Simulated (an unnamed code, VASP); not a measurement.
# Cross-check of BaCo2As2 between VASP and the unnamed code, part 2 of 2

One calculation is typed for both programs; each brings its own data sets and cutoff. How far apart do they land?  The cell comes out of the VASP series on this material, whose earlier steps may have relaxed, scaled or displaced it; both programs get it as it stands.

VASP 6.6.1 and the unnamed code.

So far: The structure; VASP: relaxation of cell and atoms, PBEsol with D3(BJ).

**3. The unnamed code: relaxation of cell and atoms, PBEsol with D3(BJ)**

Level of this step: the unnamed code beside VASP: Kohn-Sham DFT, plane waves, PBEsol with D3(BJ) (unnamed code).

The unnamed code runs on its default PAW (the set named soft_2) files.

The same cell, functional, mesh and smearing now go to the unnamed code, which takes its cutoff from its data sets.

Contents of input.yaml:

```yaml
crystal:
  lattice:
    - [-1.8958249491, 1.8958249491, 6.2977008109]
    - [1.8958249491, -1.8958249491, 6.2977008109]
    - [1.8958249491, 1.8958249491, -6.2977008109]
  atoms:
    - { symbol: Ba, position: [0.0, 0.0, 0.0] }
    - { symbol: As, position: [0.3506744005, 0.3506744005, 0.0] }
    - { symbol: As, position: [0.6493255995, 0.6493255995, 0.0] }
    - { symbol: Co, position: [0.25, 0.75, 0.5], spin: 2.0 }
    - { symbol: Co, position: [0.75, 0.25, 0.5], spin: 2.0 }
hamiltonian:
  xc: pbesol
  pseudopotentials: { kind: paw }
  dispersion: d3bj
magnetization:
  spin_polarized: true
kpoints:
  mp_grid: { grid: [10, 10, 10] }
scf:
  occupations: { method: methfessel_paxton, width: 0.15 }
relax:
  f_tol: 0.01
  max_steps: 60
  cell: { stress_tol: 0.05 }
output:
  forces: true
  stress: true
  write_density: true
  write_potential: true
  elf: true
  volumetric_format: npy
```

The run is started by

```bash
$ dft run input.yaml --threads 4 --pin off --max-ram 9216MiB --backend cpu --events-out ev --progress --plain --runs-dir out
```

Numbers of over 12 decimals in the logs are rounded to 6 here.

Log:

```text
basis.fft_grid_basis auto: the FFT boxes are laid along the combinations [[1, -1, 0], [0, 1, 0], [1, 0, 1]] of the cell's own vectors, 5.362, 6.845 and 3.792 Å long. The dense box has 36×48×27 points. Along the cell's own vectors, as sized, it would have 48×48×48, 2.37 times as many. Of the 16 symmetry operations that the crystal satisfies within crystal.symmetry.tolerance (time reversal apart; of a slab, those that  [...]
Engine: dft, aarch64-unknown-linux-gnu
Pseudopotentials: kind: paw
Pseudopotential: Ba, paw, valence charge 10, recommended cutoff 420 eV (normal), Ba.paw
Pseudopotential: As, paw, valence charge 15, recommended cutoff 420 eV (normal), As.paw
Pseudopotential: Co, paw, valence charge 17, recommended cutoff 420 eV (normal), Co.paw
Functional definition: PBEsol
  exchange = pbesol_x
  correlation = pbesol_c
Crystal: 5 atoms, lattice volume = 90.540 Å³
Basis set: ecut = 420 eV, 1777 PW (Γ), FFT grids on a1−a2, a2, a1+a3, exchange–correlation on 72×96×54 points (8 copies of the dense FFT grid, shifted against one another)
Bands: 47, of which v1, the nominal top of the filled ones, is band 37 counted from 1 (36 counted from 0)
Symmetry: 16 space group operations
Space group: I4/mmm (ITA 139), of the structure as read, at distance tolerance 4.5e-5 Å
Magnetic group: BNS 139.531 (UNI 1191), of the structure as read, at distance tolerance 4.5e-5 Å
k-points: 102 of 1000
Non-local potential: Ba, projectors of the file, l = 0: 3, l = 1: 2, l = 2: 2, l = 3: 2
Non-local potential: As, projectors of the file, l = 0: 2, l = 1: 2, l = 2: 3, l = 3: 1
Non-local potential: Co, projectors of the file, l = 0: 3, l = 1: 2, l = 2: 3, l = 3: 1
PAW form: soft (Blöchl's): semilocal exchange-correlation on the pseudo side does not see the compensation charge
PAW frozen core: Ba, regenerated for the run's functional, and the local potential with it (the file was generated under x = pbe(κ = 0.804, μ = 0.219515), c = pbe(β = 0.066725))
PAW frozen core: As, regenerated for the run's functional, and the local potential with it (the file was generated under x = pbe(κ = 0.804, μ = 0.219515), c = pbe(β = 0.066725))
PAW frozen core: Co, regenerated for the run's functional, and the local potential with it (the file was generated under x = pbe(κ = 0.804, μ = 0.219515), c = pbe(β = 0.066725))
PAW one-centre angular grid: Ba, 194 points (default); XC on 64 Gauss nodes
PAW one-centre angular grid: As, 590 points (default); XC on 64 Gauss nodes
PAW one-centre angular grid: Co, 590 points (default); XC on 64 Gauss nodes
Initial density: superposition of atomic densities (chi_scale 0.1, normalization cell, long waves kept (reshape's long-wave potential 0.03 eV rms))
Starting moments: Σ|m| = 4 μB on 2 of 5 sites
Initial wavefunctions: pseudopotential atomic-orbital guess
Functional: x = pbesol(κ = 0.804, μ = 0.123457), c = pbesol(β = 0.046)
SCF iter   1: F=—  HF=-25679.401945 eV  |F-HF|=—  |Δ(HF+E_count)|=         —  Δρ=4.52e-2 (↑4.52e-2 ↓3.82e-2)  dr2=1.26e1  dr2_m=3.40e-2  M=3.464 μB ∫|m|=3.739 μB  β_m=0.30  ethr=3.10e-3  ⟨swp⟩=9.5  Hψ=47156  notcnv=0  defer=11
Mixer restart at iter 1: flushing history
preconditioner: auto → Kerker (q_TF=auto, 2.638 Å⁻¹)  [metal: Δε(μ)=0.003 eV  Ē_g=8.647 eV  σ=0.150 eV  W_gap=0.01  n_scr=32 (ndim 8)  ℏωp=23.4 eV  f_vac=0.000  D(μ)=6.48/eV (n_scr^D=62)]
spin=Collinear: Kerker preconditioning applied to the charge; magnetization (m = ρ↑ − ρ↓) channel mixes plain (no charge-response kernel on spin).
SCF iter   2: F=—  HF=-25677.414290 eV  |F-HF|=—  |Δ(HF+E_count)|=    1.99e0  Δρ=2.16e-2 (↑2.03e-2 ↓2.16e-2)  dr2=3.53e0  dr2_m=1.16e-1  M=3.176 μB ∫|m|=3.464 μB  β_m=0.36  ethr=3.10e-3  ⟨swp⟩=2.9  Hψ=15450  notcnv=0  defer=649
SCF iter   3: F=—  HF=-25678.093100 eV  |F-HF|=—  |Δ(HF+E_count)|=   6.79e-1  Δρ=2.84e-2 (↑1.74e-2 ↓2.84e-2)  dr2=1.16e0  dr2_m=3.21e-1  M=2.821 μB ∫|m|=3.127 μB  β_m=0.17  ethr=3.10e-3  ⟨swp⟩=3.1  Hψ=13871  notcnv=0  defer=648
SCF iter   4: F=—  HF=-25678.499752 eV  |F-HF|=—  |Δ(HF+E_count)|=   4.07e-1  Δρ=3.40e-2 (↑1.40e-2 ↓3.40e-2)  dr2=8.63e-1  dr2_m=3.92e-1  M=2.577 μB ∫|m|=2.888 μB  β_m=0.11  ethr=1.56e-3  ⟨swp⟩=1.9  Hψ=11633  notcnv=0  defer=664
SCF iter   5: F=—  HF=-25679.121189 eV  |F-HF|=—  |Δ(HF+E_count)|=   6.21e-1  Δρ=2.28e-2 (↑2.28e-2 ↓2.26e-2)  dr2=3.13e-1  dr2_m=3.87e-1  M=2.348 μB ∫|m|=2.662 μB  β_m=0.33  ethr=1.17e-3  ⟨swp⟩=2.0  Hψ=14179  notcnv=0  defer=673
SCF iter   6: F=—  HF=-25679.727204 eV  |F-HF|=—  |Δ(HF+E_count)|=   6.06e-1  Δρ=1.61e-2 (↑1.61e-2 ↓1.28e-2)  dr2=9.47e-2  dr2_m=1.64e-1  M=1.572 μB ∫|m|=1.831 μB  β_m=0.46  ethr=4.23e-4  ⟨swp⟩=2.3  Hψ=15870  notcnv=0  defer=671
SCF iter   7: F=—  HF=-25680.101520 eV  |F-HF|=—  |Δ(HF+E_count)|=         —  Δρ=1.77e-2 (↑1.77e-2 ↓3.46e-3)  dr2=3.98e-1  dr2_m=7.57e-2  M=0.347 μB ∫|m|=0.444 μB  β_m=0.67  ethr=1.28e-4  ⟨swp⟩=2.5  Hψ=18961  notcnv=0  defer=674
Mixer restart at iter 7: flushing history
SCF iter   8: F=—  HF=-25680.098036 eV  |F-HF|=—  |Δ(HF+E_count)|=   3.48e-3  Δρ=1.34e-2 (↑6.85e-3 ↓1.34e-2)  dr2=1.47e-1  dr2_m=1.14e-2  M=0.340 μB ∫|m|=0.400 μB  β_m=0.60  ethr=1.28e-4  ⟨swp⟩=2.4  Hψ=20025  notcnv=0  defer=638
[...]
SCF 1 converged in 42 iterations: F = -25680.043854 eV  dr2 = 8.69e-10
  greatest PAW one-centre occupation: 1.001 electrons in one spin orbital (limit 2), on the Co atom at site 4 (counted from 0), in its partial waves of l = 1
relax step   1: F+E_penalty+E_count = -25680.04385417 eV  Δ(F+E_penalty+E_count) = +0.000e0 eV  max|allowed force component| = 1.850e-1 eV/Å  Δτ_max = 0.0000 Å  P = -0.858 GPa  Ω = 90.540 Å³  (42 SCF iters, dr2 threshold 1.00e-7 eV, accepted)
[...]
relax step   2: F+E_penalty+E_count = -25680.04943879 eV  Δ(F+E_penalty+E_count) = -5.585e-3 eV  max|allowed force component| = 7.349e-2 eV/Å  Δτ_max = 0.0311 Å  P = +0.539 GPa  Ω = 88.592 Å³  energy of the carried Pulay correction = +6.665e-4 eV  (12 SCF iters, dr2 threshold 5.00e-7 eV, accepted)
[...]
relax step   3: F+E_penalty+E_count = -25680.05220575 eV  Δ(F+E_penalty+E_count) = -2.767e-3 eV  max|allowed force component| = 1.726e-2 eV/Å  Δτ_max = 0.0108 Å  P = +0.008 GPa  Ω = 89.291 Å³  energy of the carried Pulay correction = +4.256e-4 eV  (13 SCF iters, dr2 threshold 5.00e-7 eV, accepted)
[...]
relax step   4: F+E_penalty+E_count = -25680.05261885 eV  Δ(F+E_penalty+E_count) = -4.131e-4 eV  max|allowed force component| = 1.450e-2 eV/Å  Δτ_max = 0.0001 Å  P = -0.021 GPa  Ω = 89.324 Å³  energy of the carried Pulay correction = +4.143e-4 eV  (11 SCF iters, dr2 threshold 1.72e-7 eV, accepted)
[...]
relax step   5: F+E_penalty+E_count = -25680.05274845 eV  Δ(F+E_penalty+E_count) = -1.296e-4 eV  max|allowed force component| = 9.248e-3 eV/Å  Δτ_max = 0.0016 Å  P = -0.031 GPa  Ω = 89.293 Å³  energy of the carried Pulay correction = +4.250e-4 eV  (12 SCF iters, dr2 threshold 2.24e-8 eV, accepted)
[...]
relax step   6: F+E_penalty+E_count = -25680.05236637 eV  Δ(F+E_penalty+E_count) = +3.821e-4 eV  max|allowed force component| = 9.182e-3 eV/Å  Δτ_max = 0.0000 Å  P = -0.037 GPa  Ω = 89.293 Å³  stress off target by 4.03e-2 GPa  SCF on the basis re-selected at this cell (its energy is not comparable with the rows above)  (8 SCF iters)
basis re-selected at this cell: Δ(F+E_penalty+E_count) = +3.821e-4 eV, ΔP = -0.006 GPa vs the last step (what re-selecting the basis moved, of the pressure what is left beyond the Pulay correction that the steps carried, after the strain that the cell walked since its last selection, with what the two solves' SCF thresholds leave and, on support functions, any second-order correction that the steps lacked; it is no m [...]
SCF converged after 8 iterations
Stability not checked: this state was not tested for a lower state beside it, because cold or Methfessel-Paxton smearing, or corrected tetrahedra, fill the levels in a way that the test cannot read (fill_not_monotonic; see scf.lower_state_search)
Magnetization: 0.0000 μB (37.0000 up, 37.0000 down)
Absolute magnetization: 0.0000 μB (∫|ρ↑−ρ↓|, with the PAW one-centre terms)
Spin contamination: 0.0000 ħ² per cell (⟨S²⟩ above its minimum at these occupations)
Per-site moments (μB) at R_I (Å): [(4.1515327891914974e-7, 1.339504), (-3.0880311919297655e-9, 0.941379), (-3.088031343246426e-9, 0.941379), (5.163805637709555e-6, 0.941379), (5.163805637742487e-6, 0.941379)]
Free energy (F): -25680.052366 eV
Harris-Foulkes:  -25680.052366 eV  (|F-HF|=7.28e-12)
Internal energy: -25680.049303 eV  (E = F + TS)
E sigma→0 (E₀):  -25680.051600 eV
Entropy (-TS):   -0.003064 eV (-0.613 meV/atom)
Fermi energy:    14.294432 eV
--- Per-component energies (eV) ---
  E_band       = -982.639437
  E_kinetic    = 1296.396935
  E_local      = -13386.911480  (includes V_loc(G=0)·N_el)
  E_nonlocal   = -357.533198
  E_hartree    = 6368.646892
  E_xc         = -644.880024
  E_vxc        = -710.134870  (∫ρ·V_xc dr)
  E_paw        = -11698.915684  (= ΣΔE_a)
  E_vpaw       = -561.750865  (= ΣTr[D̂ρ^β])
  E_aug_tail   = 0.000169  (compensation charges beyond the density's cutoff)
  E_ewald      = -7257.172420
  E_disp       = -2.141622  (pairwise vdW)
  E_core_change = 2.461129  (= ΣΔE_core)
  E_smearing   = -0.003064  (= −TS)
  E_closure    = -0.000000  (closes the sum)
  Σ components = -25680.052366   (vs F -25680.052366, Δ=0.00e0)
--- Forces (eV/Å), atoms counted from 1 ---
  atom   1  Ba    -0.00000000     0.00000000    -0.00000000
  atom   2  As     0.00000000     0.00000000    -0.00918172
  atom   3  As     0.00000000    -0.00000000     0.00918172
  atom   4  Co     0.00000000     0.00000000     0.00000000
  atom   5  Co     0.00000000     0.00000000     0.00000000
  max |Σ_I F_I| component: 1.73e-18 eV/Å
--- Stress (GPa, compression-positive) ---
       -0.040302       0.000000       0.000000
        0.000000      -0.040302       0.000000
        0.000000      -0.000000      -0.031883
  P = ⅓ Tr σ = -0.0375 GPa (-0.375 kbar)
--- Band table (eV; the first three rows and the last of 204) ---
  k-point 0 ↑: bands = [... 33 lower, 13.4964, 13.6348, 13.6348, 14.1262, 14.3083, 16.2302, 16.7260, 16.7260, ... 6 higher]
  k-point 1 ↑: bands = [... 33 lower, 13.3909, 13.3945, 13.4101, 14.2726, 14.4753, 15.8425, 16.2064, 16.8014, ... 6 higher]
  k-point 2 ↑: bands = [... 33 lower, 12.9495, 13.1533, 13.1535, 14.3756, 14.6136, 15.1153, 15.8936, 17.2731, ... 6 higher]
  k-point 101 ↓: bands = [... 33 lower, 13.5017, 13.7580, 13.8716, 13.8716, 14.1262, 14.8761, 16.2031, 16.2031, ... 6 higher]
--- Relaxed structure (5 steps of the walk, 5 accepted, 1 SCFs on fresh bases) ---
  F+E_penalty+E_count = -25680.05236637 eV   max|allowed force component| = 9.182e-3 eV/Å   (the final SCF, on the basis selected at the relaxed cell)
  cell:  # Å, volume = 89.2930 Å³
    - [-1.881194, 1.881194, 6.307982]
    - [1.881194, -1.881194, 6.307982]
    - [1.881194, 1.881194, -6.307982]
  atoms:
    - { symbol: Ba, position: [-2.2122355975255865e-19, -2.212235597525586e-19, 0] }
    - { symbol: As, position: [0.352409, 0.352409, 0] }
    - { symbol: As, position: [0.647591, 0.647591, 0] }
    - { symbol: Co, position: [0.250000, 0.75, 0.500000] }
    - { symbol: Co, position: [0.75, 0.250000, 0.500000] }
```

The job ended after 4.6 min (4 threads of Arm Neoverse V1, shared host; peak memory 0.91 GiB; 18 min of CPU time).

**4. Comparison**

Known differences besides the PAW data sets themselves: both relaxations stop at a tolerance, which leaves soft axes loose, and VASP keeps its plane-wave basis; the data sets hold 74 valence electrons in the unnamed code (default PAW (the set named soft_2) files) and 38 in VASP; the cutoff is 420 eV in the unnamed code and 450 eV in VASP; the unnamed code makes its cores anew for this functional, VASP keeps those of its PBE data sets; the unnamed code adds a Pulay correction to the stress that steers its cell, VASP none. Total energies have different zeros and are not compared.

Both answers:

```csv
quantity,unnamed code,VASP,difference
volume (Å³),89.29,90.41,-1.23 %
"edge a after relaxation, in the typed setting (Å)",6.846,6.854,-0.12 %
```

The walks stopped with -0.04 GPa left in the unnamed code and 0.01 GPa in VASP; each walk ends within a tolerance, so the volume difference is uncertain by about these residues over the bulk modulus, most in soft cells.

A further unnamed-code single point at VASP's end cell gives -1.03 GPa where VASP has 0.01 GPa.

**5. Summary of results**

| Property | Result |
| --- | --- |
| difference in volume (relaxation of cell and atoms, PBEsol with D3(BJ)) | -1.2 % |

In words: The difference in volume is -1.2 % (relaxation of cell and atoms, PBEsol with D3(BJ)), at about the 1.2 % picked in this series as the mark of a large difference, as far as the stopping tolerances let one tell. A pressure difference of -1.04 GPa at VASP's end cell goes with -1.2 % of volume. How closely two codes agree says nothing of how well the functional describes the real material.

[Lines on the potential files, build, host, timing and source positions are cut from VASP's logs without a mark.]

[Logs are printed without paths, hosts, clocks, repeated set-up lines and the standing remarks that a program may print on its own settings, such as how far it seeks lower states.]

[Hosts, paths, dates, database ids (printed as entryN), source tags and the programs' standing remarks are cut or masked in the printed files.]
